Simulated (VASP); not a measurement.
# Sc3CoC4 (Immm) in VASP: single point with PBEsol

Aim: the single point of Sc3CoC4 with PBEsol.

All numbers are computed with VASP 6.6.1; they aren't measurements. Logs are shortened: lines on timing, memory, paths and dates and some standing lists are left out, and cuts for length are marked.

### Step 1. The structure

Symmetry: Immm, No. 71, orthorhombic system. The conventional cell has a = 3.372 Å, b = 4.266 Å, c = 11.746 Å, α = 90.00°, β = 90.00°, γ = 90.00°. Sc (site symmetry mmm) has 8 C at 2.33 Å as nearest neighbours. Sc (site symmetry mm2) has 6 C at 2.33 Å as nearest neighbours. Co (site symmetry mmm) is surrounded by 4 C at 2.02 Å. Around C (site symmetry m) lie 1 C at 1.45 Å.

### Step 2. Single point, PBEsol

INCAR reads:

```
SYSTEM = Sc3CoC4
PREC = Accurate
ENCUT = 520
EDIFF = 1E-6
ISMEAR = 0
SIGMA = 0.1
LREAL = .FALSE.
LASPH = .TRUE.
NELM = 100
ALGO = Fast
ISIF = 2
LWAVE = .FALSE.
LCHARG = .FALSE.
GGA = PS
NBANDS = 39
```

KPOINTS reads:

```
regular mesh
0
G
  8 8 8
  0 0 0
```

POSCAR reads:

```
Sc3CoC4
1.0
   -1.6860755148      2.1328094411      5.8728634420
    1.6860755148     -2.1328094411      5.8728634420
    1.6860755148      2.1328094411     -5.8728634420
Sc Co C
3 1 4
Direct
    0.5000000000      0.0000000000      0.5000000000
    0.8113307802      0.8113307802      0.0000000000
    0.1886692198      0.1886692198      0.0000000000
    0.0000000000      0.5000000000      0.5000000000
    0.4530586586      0.6227985470      0.8302601117
    0.7925384353      0.6227985470      0.1697398883
    0.5469413414      0.3772014530      0.1697398883
    0.2074615647      0.3772014530      0.8302601117
```

Potentials or basis: VASP PAW PBE potentials, release 64 (Sc_sv, Co, C).

Launch:

```bash
cat potpaw_PBE.64/Sc_sv/POTCAR potpaw_PBE.64/Co/POTCAR potpaw_PBE.64/C/POTCAR > POTCAR
mpirun -np 1 vasp_std > vasp.out
```

OUTCAR:

```text
SYSTEM = Sc3CoC4
   PREC = Accurate
   ENCUT = 520
   EDIFF = 1E-6
   ISMEAR = 0
   LREAL = .FALSE.
   LASPH = .TRUE.
   NELM = 100
   ISIF = 2
   GGA = PS

 ion  position               nearest neighbor table
   1  0.500  0.000  0.500-   7 2.33   5 2.33   5 2.33   7 2.33   8 2.33   6 2.33   6 2.33   8 2.33
                             4 2.72   4 2.72   4 2.72   4 2.72   3 3.08   2 3.08   2 3.08   3 3.08
   2  0.811  0.811  0.000-   7 2.33   8 2.33   8 2.33   7 2.33   6 2.33   5 2.33   4 2.78   4 2.78
                             1 3.08   1 3.08   3 3.08   3 3.08   3 3.08   3 3.08
   3  0.189  0.189  0.000-   5 2.33   6 2.33   6 2.33   5 2.33   8 2.33   7 2.33   4 2.78   4 2.78
                             1 3.08   1 3.08   2 3.08   2 3.08   2 3.08   2 3.08
   4  0.000  0.500  0.500-   5 2.02   7 2.02   6 2.02   8 2.02   1 2.72   1 2.72   1 2.72   1 2.72
                             3 2.78   2 2.78   2 2.78   3 2.78
   5  0.453  0.623  0.830-   6 1.45   4 2.02   3 2.33   3 2.33   2 2.33   1 2.33   1 2.33
   6  0.793  0.623  0.170-   5 1.45   4 2.02   3 2.33   3 2.33   2 2.33   1 2.33   1 2.33
   7  0.547  0.377  0.170-   8 1.45   4 2.02   2 2.33   2 2.33   3 2.33   1 2.33   1 2.33
   8  0.207  0.377  0.830-   7 1.45   4 2.02   2 2.33   2 2.33   3 2.33   1 2.33   1 2.33

  LATTYP: Found a body centered orthorhombic cell.
 ALAT       =     3.3721510296
 B/A-ratio  =     1.2649548744
 C/A-ratio  =     3.4831556419

  Lattice vectors:

 A1 = (  -1.6860755148,   2.1328094411,   5.8728634420)
 A2 = (   1.6860755148,  -2.1328094411,   5.8728634420)
 A3 = (   1.6860755148,   2.1328094411,  -5.8728634420)

Analysis of symmetry for initial positions (statically):
=====================================================================
 Subroutine PRICEL returns:
 Original cell was already a primitive cell.

 Routine SETGRP: Setting up the symmetry group for a
 body centered orthorhombic supercell.

 Subroutine GETGRP returns: Found  8 space group operations
 (whereof  8 operations were pure point group operations)
 out of a pool of  8 trial point group operations.

The static configuration has the point symmetry D_2h.

Analysis of symmetry for dynamics (positions and initial velocities):
=====================================================================
 Subroutine PRICEL returns:
 Original cell was already a primitive cell.

 Routine SETGRP: Setting up the symmetry group for a
 body centered orthorhombic supercell.

 Subroutine GETGRP returns: Found  8 space group operations
 (whereof  8 operations were pure point group operations)
 out of a pool of  8 trial point group operations.

The dynamic configuration has the point symmetry D_2h.

[... 121 lines left out ...]
   NELECT =      58.0000    total number of electrons
   NUPDOWN=      -1.0000    fix difference up-down
   EMIN   =  10.00;   EMAX   =-10.00  energy-range for DOS
   EFERMI =   0.00;   METHOD = LEGACY
   ISMEAR =     0;   SIGMA  =   0.10  broadening in eV -4-tet -1-fermi 0-gaus
   EFERMI_NEDOS =   21; number of points for ismear=-14 and -15
   IALGO  =     68    algorithm
   IMIX   =      4    mixing-type and parameters
     AMIX     =   0.40;   BMIX     =  1.00
     AMIX_MAG =   1.60;   BMIX_MAG =  1.00
  volume/ion in A,a.u.               =      10.56        71.26
  Fermi-wavevector in a.u.,A,eV,Ry     =   1.444235  2.729208 28.379229  2.085814
  Thomas-Fermi vector in A             =   2.562553
   LORBIT       =      0    0 simple, 1 ext, 2 COOP (PROOUT), +10 PAW based schemes
   GGA     = PS    functional components
   LHFCALC =     F    Hartree Fock is set to
   AEXX    =    0.0000 exact exchange contribution
   IVDW    =     0    specifies the selected vdW correction
   LEPSILON=     F    determine dielectric tensor
   LRPA    =     F    only Hartree local field effects (RPA)
 non-spin polarized calculation
 RMM-DIIS sequential band-by-band and
 Gauss-broadening in eV      SIGMA  =   0.10
  energy-cutoff  :      520.00
  volume of cell :       84.48
 maximum number of plane-waves:      2303
   NGX = 23   NGY = 23   NGZ = 23

 number of electron      58.0000001 magnetization

 Free energy of the ion-electron system (eV)
  ---------------------------------------------------
  ext. energy  EPLUGINS =         0.00000000
  ---------------------------------------------------
  free energy    TOTEN  =       -70.33028297 eV

  energy without entropy =      -70.31350809  energy(sigma->0) =      -70.32189553

 E-fermi :   7.1457     XC(G=0): -12.3966

 val. band max:        7.1353859160   @ k =   0.2500   0.3750   0.1250
 cond. band min:       7.1487215143   @ k =  -0.2500  -0.2500   0.1250
 fundamental gap:      0.0133355984
 Fermi energy:         7.1456634127

 k-point     1 :       0.0000    0.0000    0.0000
  band No.  band energies     occupation
      1     -41.1855      2.00000
      2     -41.0821      2.00000
      3     -41.0580      2.00000
      4     -20.2007      2.00000
      5     -20.1629      2.00000
      6     -19.9779      2.00000
[... 997 lines left out ...]
     38      11.5191      0.00000
     39      11.8426      0.00000

 [... further k-points ...]

------------------------ aborting loop because EDIFF is reached ----------------------------------------

  FORCE on cell =-STRESS in cart. coord.  units (eV):
  Direction    XX          YY          ZZ          XY          YZ          ZX
  --------------------------------------------------------------------------------------
  -------------------------------------------------------------------------------------
  Total        2.5169196      2.6189236      2.5607775      0.0000000      0.0000000      0.0000000
  in kB       47.7354434     49.6700313     48.5672441      0.0000000      0.0000000      0.0000000
  external PRESSURE =      48.6575729 kB  Pullay stress =       0.0000000 kB

 VOLUME and BASIS-vectors are now :
 -----------------------------------------------------------------------------
  energy-cutoff  :      520.00
  volume of cell :       84.48
      direct lattice vectors                 reciprocal lattice vectors
    -1.686075515  2.132809441  5.872863442     0.000000000  0.234432571  0.085137345
     1.686075515 -2.132809441  5.872863442     0.296546623  0.000000000  0.085137345
     1.686075515  2.132809441 -5.872863442     0.296546623  0.234432571  0.000000000

 POSITION                                       TOTAL-FORCE (eV/Angst)
 -----------------------------------------------------------------------------------
      0.00000      2.13281      0.00000        -0.000000      0.000000      0.000000
      0.00000      0.00000      9.52967        -0.000000      0.000000      0.018808
      0.00000      0.00000      2.21606         0.000000      0.000000     -0.018808
      1.68608      0.00000      0.00000        -0.000000      0.000000      0.000000
      1.68608      1.40876      1.44236         0.000000     -0.044672      0.006229
     -0.00000      0.72405      7.31522         0.000000      0.044672      0.006229
     -0.00000      0.72405      4.43051        -0.000000      0.044672     -0.006229
      1.68608      1.40876     -1.44236        -0.000000     -0.044672     -0.006229
 -----------------------------------------------------------------------------------
    total drift:                                0.000000      0.000000     -0.000000

  FREE ENERGIE OF THE ION-ELECTRON SYSTEM (eV)
  ---------------------------------------------------
  free  energy   TOTEN  =       -70.3302829705 eV

  energy  without entropy=      -70.3135080897  energy(sigma->0) =      -70.32189553
```

stdout:

```text
POSCAR found type information on POSCAR ScCoC
 POSCAR found :  3 types and       8 ions
 scaLAPACK will be used
 -----------------------------------------------------------------------------
|                                                                             |
|                                                                             |
|     You enforced a specific xc type in the INCAR file but a different       |
|     I HOPE YOU KNOW WHAT YOU ARE DOING!                                     |
|                                                                             |
 -----------------------------------------------------------------------------

 LDA part: xc-table for (Slater+PW92), standard interpolation
 POSCAR, INCAR and KPOINTS ok, starting setup
 FFT: planning ... GRIDC
 FFT: planning ... GRID_SOFT
 FFT: planning ... GRID
 WAVECAR not read
 entering main loop
```

Wall time 15 min (1 thread of Intel Xeon Platinum 8488C (Sapphire Rapids), shared host); peak memory 0.51 GiB.

What came out:

```yaml
Free_energy: -70.3303 eV
Pressure: 4.9 GPa
Largest_force: 0.045 eV/Å
Band_gap_on_the_k_mesh: none (metal or under the smearing width)
```

Forces in eV/Å, atoms in the order of the input:
```
Sc   0.000  0.000  0.000
Sc   0.000  0.000  0.019
Sc   0.000  0.000 -0.019
Co   0.000  0.000  0.000
C    0.000 -0.045  0.006
C    0.000  0.045  0.006
C    0.000  0.045 -0.006
C    0.000 -0.045 -0.006
```

Stress tensor (GPa, compression positive):
```
4.77 0.00 0.00
0.00 4.97 0.00
0.00 0.00 4.86
```

Levels at points of the mesh, in eV from the Fermi level:
```csv
k point,band 25,band 26,band 27,band 28,band 29,band 30,band 31,band 32,band 33,band 34
"(0.00, 0.00, 0.00)",-1.76,-1.24,-1.13,0.20,0.56,0.68,0.69,1.04,1.32,1.80
"(0.50, 0.00, 0.00)",-2.08,-1.22,-1.13,-0.97,-0.60,1.02,1.54,1.89,2.15,2.30
"(0.00, 0.50, 0.00)",-1.77,-1.71,-1.13,-1.12,-0.82,-0.60,1.03,2.01,2.26,3.24
"(0.50, 0.50, 0.00)",-1.93,-1.69,-1.03,-0.70,-0.36,-0.02,1.24,1.76,2.53,3.38
"(0.50, 0.50, 0.50)",-1.23,-0.99,-0.98,-0.96,-0.30,-0.15,1.26,2.44,2.47,2.59
```

Caveat: the PAW data sets were made with another functional, which shifts forces and pressure a little.
